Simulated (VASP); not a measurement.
# Ba2NF (R-3m) in VASP: relaxation of cell and atoms with r2SCAN

Aim: the relaxation of cell and atoms of Ba2NF with r2SCAN.

Program: VASP 6.6.1. These are calculated values, not measurements. Logs are shortened: lines on timing, memory, paths and dates and some standing lists are left out, and cuts for length are marked.

### 1 The cell of the first run

It takes space group R-3m (No. 166, trigonal). The conventional cell has a = 3.995 Å, b = 3.995 Å, c = 19.912 Å, α = 90.00°, β = 90.00°, γ = 120.00°. Ba (site symmetry 3m) has 3 N at 2.75 Å and 3 F at 2.93 Å within 3.6 Å. Within 3.6 Å of N (site symmetry -3m) lie 6 Ba at 2.75 Å. F (site symmetry -3m) has 6 Ba at 2.93 Å and 6 F at 3.99 Å and 6 N at 4.04 Å within 4.1 Å.

### 2 Relaxation of cell and atoms, r2SCAN, target pressure 15 GPa, at which the enthalpy is minimised

POSCAR reads:

```
Ba2NF
1.0
    1.9973509311      1.1531710978      6.6374850505
   -1.9973509311      1.1531710978      6.6374850505
    0.0000000000     -2.3063421955      6.6374850505
Ba N F
2 1 1
Direct
    0.7578010081      0.7578010081      0.7578010081
    0.2421989919      0.2421989919      0.2421989919
    0.5000000000      0.5000000000      0.5000000000
    0.0000000000      0.0000000000      0.0000000000
```

INCAR.step1 reads:

```
  PREC = Accurate
  ENCUT = 600
  ISMEAR = 0
  SIGMA = 0.01
  LREAL = F
  LASPH = T
  NELM = 80
  GGA = PE
  ALGO = Normal
  EDIFF = 1E-4
  LWAVE = T
  LCHARG = F
```

INCAR.step2 reads:

```
  PREC = Accurate
  ENCUT = 600
  EDIFF = 1E-6
  ISMEAR = 0
  SIGMA = 0.01
  LREAL = F
  LASPH = T
  NELM = 80
  ALGO = Normal
  ISIF = 3
  LWAVE = F
  LCHARG = F
  METAGGA = R2SCAN
  LMIXTAU = T
  IBRION = 2
  NSW = 100
  EDIFFG = -0.002
  PSTRESS = 150.0
  ISTART = 1
```

KPOINTS reads:

```
Automatic mesh
0
Gamma
  6 6 6
```

Potentials or basis: VASP PAW PBE potentials, release 64 (Ba_sv, N, F).

Launch:

```sh
cat potpaw_PBE.64/Ba_sv/POTCAR potpaw_PBE.64/N/POTCAR potpaw_PBE.64/F/POTCAR > POTCAR
cp INCAR.step1 INCAR
mpirun -np 1 vasp_std > vasp.out
cp INCAR.step2 INCAR
mpirun -np 1 vasp_std > vasp.out
```

OUTCAR:

```text
PREC = Accurate
   ENCUT = 600
   EDIFF = 1E-6
   ISMEAR = 0
   LREAL = F
   LASPH = T
   NELM = 80
   ISIF = 3
   METAGGA = R2SCAN
   IBRION = 2
   NSW = 100
   EDIFFG = -0.002
   PSTRESS = 150.0
   ISTART = 1

 ion  position               nearest neighbor table
   1  0.758  0.758  0.758-   3 2.75   3 2.75   3 2.75   4 2.93   4 2.93   4 2.93   2 3.79   2 3.79
                             2 3.79   2 4.30   2 4.30   2 4.30
   2  0.242  0.242  0.242-   3 2.75   3 2.75   3 2.75   4 2.93   4 2.93   4 2.93   1 3.79   1 3.79
                             1 3.79   1 4.30   1 4.30   1 4.30
   3  0.500  0.500  0.500-   2 2.75   2 2.75   1 2.75   1 2.75   2 2.75   1 2.75
   4  0.000  0.000  0.000-   1 2.93   1 2.93   2 2.93   2 2.93   1 2.93   2 2.93

  LATTYP: Found a trigonal (rhomboedric) cell.
 ALAT       =     7.0267646978
 COS(alpha) =     0.8384049970

  Lattice vectors:

 A1 = (   1.9973509311,   1.1531710978,   6.6374850505)
 A2 = (  -1.9973509311,   1.1531710978,   6.6374850505)
 A3 = (   0.0000000000,  -2.3063421955,   6.6374850505)

Analysis of symmetry for initial positions (statically):
=====================================================================
 Subroutine PRICEL returns:
 Original cell was already a primitive cell.

 Routine SETGRP: Setting up the symmetry group for a
 trigonal (rhombohedral) supercell.

 Subroutine GETGRP returns: Found 12 space group operations
 (whereof 12 operations were pure point group operations)
 out of a pool of 12 trial point group operations.

The static configuration has the point symmetry D_3d.

Analysis of symmetry for dynamics (positions and initial velocities):
=====================================================================
 Subroutine PRICEL returns:
 Original cell was already a primitive cell.

 Routine SETGRP: Setting up the symmetry group for a
 trigonal (rhombohedral) supercell.

 Subroutine GETGRP returns: Found 12 space group operations
 (whereof 12 operations were pure point group operations)
 out of a pool of 12 trial point group operations.

The dynamic configuration has the point symmetry D_3d.

 Subroutine INISYM returns: Found 12 space group operations
 (whereof 12 operations are pure point group operations),
 and found     1 'primitive' translations

----------------------------------------------------------------------------------------

                                     Primitive cell

  volume of cell :      91.7282

  direct lattice vectors                    reciprocal lattice vectors
     1.997350931  1.153171098  6.637485050     0.250331573  0.144529001  0.050219824
    -1.997350931  1.153171098  6.637485050    -0.250331573  0.144529001  0.050219824
     0.000000000 -2.306342196  6.637485050     0.000000000 -0.289058002  0.050219824

[... 83 lines left out ...]
   LSORBIT =      F    spin-orbit coupling
   LASPH  =      T    aspherical Exc in radial PAW
   ENCUT  =  600.0 eV  44.10 Ry    6.64 a.u.  14.03 14.03 14.03*2*pi/ulx,y,z
   NELM   =     80;   NELMIN=  2; NELMDL=  0     # of ELM steps
   EDIFF  = 0.1E-05   stopping-criterion for ELM
   LREAL  =      F    real-space projection
   EDIFFG = -.2E-02   stopping-criterion for IOM
   NSW    =    100    number of steps for IOM
   IBRION =      2    ionic relax: 0-MD 1-quasi-New 2-CG
   NFREE  =      1    steps in history (QN), initial steepest desc. (CG)
   ISIF   =      3    stress and relaxation
   ISYM   =      2    0-nonsym 1-usesym 2-fastsym
   POTIM  = 0.5000    time-step for ionic-motion
   TEBEG  =    0.0;   TEEND  =   0.0 temperature during run
   PSTRESS=  150.0 pullay stress
   NELECT =      32.0000    total number of electrons
   NUPDOWN=      -1.0000    fix difference up-down
   EMIN   =  10.00;   EMAX   =-10.00  energy-range for DOS
   EFERMI =   0.00;   METHOD = LEGACY
   ISMEAR =     0;   SIGMA  =   0.01  broadening in eV -4-tet -1-fermi 0-gaus
   EFERMI_NEDOS =   21; number of points for ismear=-14 and -15
   IALGO  =     38    algorithm
   IMIX   =      4    mixing-type and parameters
     AMIX     =   0.40;   BMIX     =  1.00
     AMIX_MAG =   1.60;   BMIX_MAG =  1.00
  volume/ion in A,a.u.               =      22.93       154.75
  Fermi-wavevector in a.u.,A,eV,Ry     =   1.152455  2.177824 18.070601  1.328152
  Thomas-Fermi vector in A             =   2.289106
   LORBIT       =      0    0 simple, 1 ext, 2 COOP (PROOUT), +10 PAW based schemes
   METAGGA = R2SCAN    functional components
   LHFCALC =     F    Hartree Fock is set to
   AEXX    =    0.0000 exact exchange contribution
   IVDW    =     0    specifies the selected vdW correction
   LEPSILON=     F    determine dielectric tensor
   LRPA    =     F    only Hartree local field effects (RPA)
 conjugate gradient relaxation of ions
 non-spin polarized calculation
 Gauss-broadening in eV      SIGMA  =   0.01
  energy-cutoff  :      600.00
  volume of cell :       91.73
 maximum number of plane-waves:      3082
   NGX = 29   NGY = 29   NGZ = 29

--------------------------------------- Ionic step        1  -------------------------------------------

 number of electron      32.0000002 magnetization

 Free energy of the ion-electron system (eV)
  ---------------------------------------------------
  ext. energy  EPLUGINS =         0.00000000
  ---------------------------------------------------
  free energy    TOTEN  =       -72.79086348 eV

  energy without entropy =      -72.79086348  energy(sigma->0) =      -72.79086348

 E-fermi :   2.7168     XC(G=0):  -9.7827

 val. band max:        2.5851454285   @ k =   0.5000   0.5000   0.0000
 cond. band min:       3.7751241941   @ k =   0.5000   0.5000   0.0000
 fundamental gap:      1.1899787655
 Fermi energy:         2.7168020892

 k-point     1 :       0.0000    0.0000    0.0000
  band No.  band energies     occupation
      1     -25.2982      2.00000
      2     -25.0447      2.00000
      3     -22.4472      2.00000
      4     -11.3985      2.00000
      5      -9.5757      2.00000
      6      -9.5757      2.00000
[... 658 lines left out ...]
  energy  without entropy=      -72.2378111552  energy(sigma->0) =      -72.23781116

  enthalpy is  TOTEN    =       -64.8316165586 eV   P V=        7.4061945966

[... ionic steps 4 to 12 ...]

--------------------------------------- Ionic step       13  -------------------------------------------

 number of electron      32.0000002 magnetization

------------------------ aborting loop because EDIFF is reached ----------------------------------------
[... 75 lines left out ...]
--------------------------------------- Ionic step       15  -------------------------------------------

 number of electron      32.0000002 magnetization

 Free energy of the ion-electron system (eV)
  ---------------------------------------------------
  ext. energy  EPLUGINS =         0.00000000
  ---------------------------------------------------
  free energy    TOTEN  =       -72.18261472 eV

  energy without entropy =      -72.18261472  energy(sigma->0) =      -72.18261472

 E-fermi :   3.6812     XC(G=0): -10.6559

 val. band max:        3.6221768814   @ k =   0.5000   0.5000   0.0000
 cond. band min:       4.3252569377   @ k =   0.5000   0.5000   0.0000
 fundamental gap:      0.7030800563
 Fermi energy:         3.6812076342

 k-point     1 :       0.0000    0.0000    0.0000
  band No.  band energies     occupation
      1     -24.4185      2.00000
      2     -23.7801      2.00000
      3     -22.0477      2.00000
      4     -10.7825      2.00000
      5      -8.2847      2.00000
      6      -8.2847      2.00000
[... 578 lines left out ...]
  energy  without entropy=      -72.1826147249  energy(sigma->0) =      -72.18261472

  enthalpy is  TOTEN    =       -64.9127139698 eV   P V=        7.2699007551

 reached required accuracy - stopping structural energy minimisation
```

Wall time 60 min (1 thread of Intel Xeon 6975P-C (Granite Rapids), shared host); peak memory 0.59 GiB.

Results:

```
Free energy                                                : -72.1826 eV
Relaxed volume                                             : 19.41 Å³/atom
Relaxed cell                                               : a = 6.483 Å, b = 6.483 Å, c = 6.483 Å, α = 34.42°, β = 34.42°, γ = 34.42°
Space group after relaxing (to 0.1 Å)                      : R-3m (No. 166)
Energy change on relaxing (the run minimises the enthalpy) : +152.1 meV/atom
Ionic steps                                                : 15
Pressure after relaxing                                    : 15.0 GPa
Band gap on the k mesh                                     : 0.70 eV
```

Step by step:
| step | energy change (eV) | largest force (eV/Å) | pressure (GPa) | volume (Å³) |
| --- | --- | --- | --- | --- |
| 1 | 0.0000 | 0.1497 | 1.25 | 91.73 |
| 2 | 2.3092 | 2.1245 | 39.38 | 68.00 |
| 3 | 0.5531 | 1.0210 | 14.60 | 79.11 |
| 4 | 0.5784 | 1.0444 | 15.03 | 78.83 |
| 5 | 0.5926 | 0.3221 | 15.14 | 78.01 |
| 6 | 0.6167 | 0.0325 | 15.21 | 77.70 |
| 7 | 0.5899 | 0.0176 | 14.79 | 77.94 |
| 8 | 0.5387 | 0.0134 | 13.92 | 78.45 |
| 9 | 0.5542 | 0.0064 | 14.19 | 78.26 |
| 10 | 0.6040 | 0.0641 | 15.03 | 77.70 |
| 11 | 0.6077 | 0.0681 | 15.09 | 77.66 |
| 12 | 0.6078 | 0.0504 | 15.07 | 77.66 |
| 13 | 0.6081 | 0.0128 | 15.00 | 77.65 |
| 14 | 0.6082 | 0.0026 | 14.99 | 77.65 |
| 15 | 0.6082 | 0.0008 | 14.99 | 77.65 |

Final structure:
```
Ba N F
1.0
     1.91805    1.10739    6.09308
    -1.91805    1.10739    6.09308
     0.00000   -2.21477    6.09308
Ba N F
2 1 1
Direct
  0.75314 0.75314 0.75314
  0.24686 0.24686 0.24686
  0.50000 0.50000 0.50000
  0.00000 0.00000 0.00000
```

Caveat: the cell is relaxed towards a set pressure, so the run minimises the enthalpy, not the energy; the volume moved by over 15 % at a fixed basis, so the end points are rough; semilocal functionals underestimate gaps, and a narrow one can read as zero; the PAW data sets were made with another functional, which shifts forces and pressure a little; spin-orbit coupling is left out, which moves the levels of the heavy elements. A k mesh can miss the band edges.
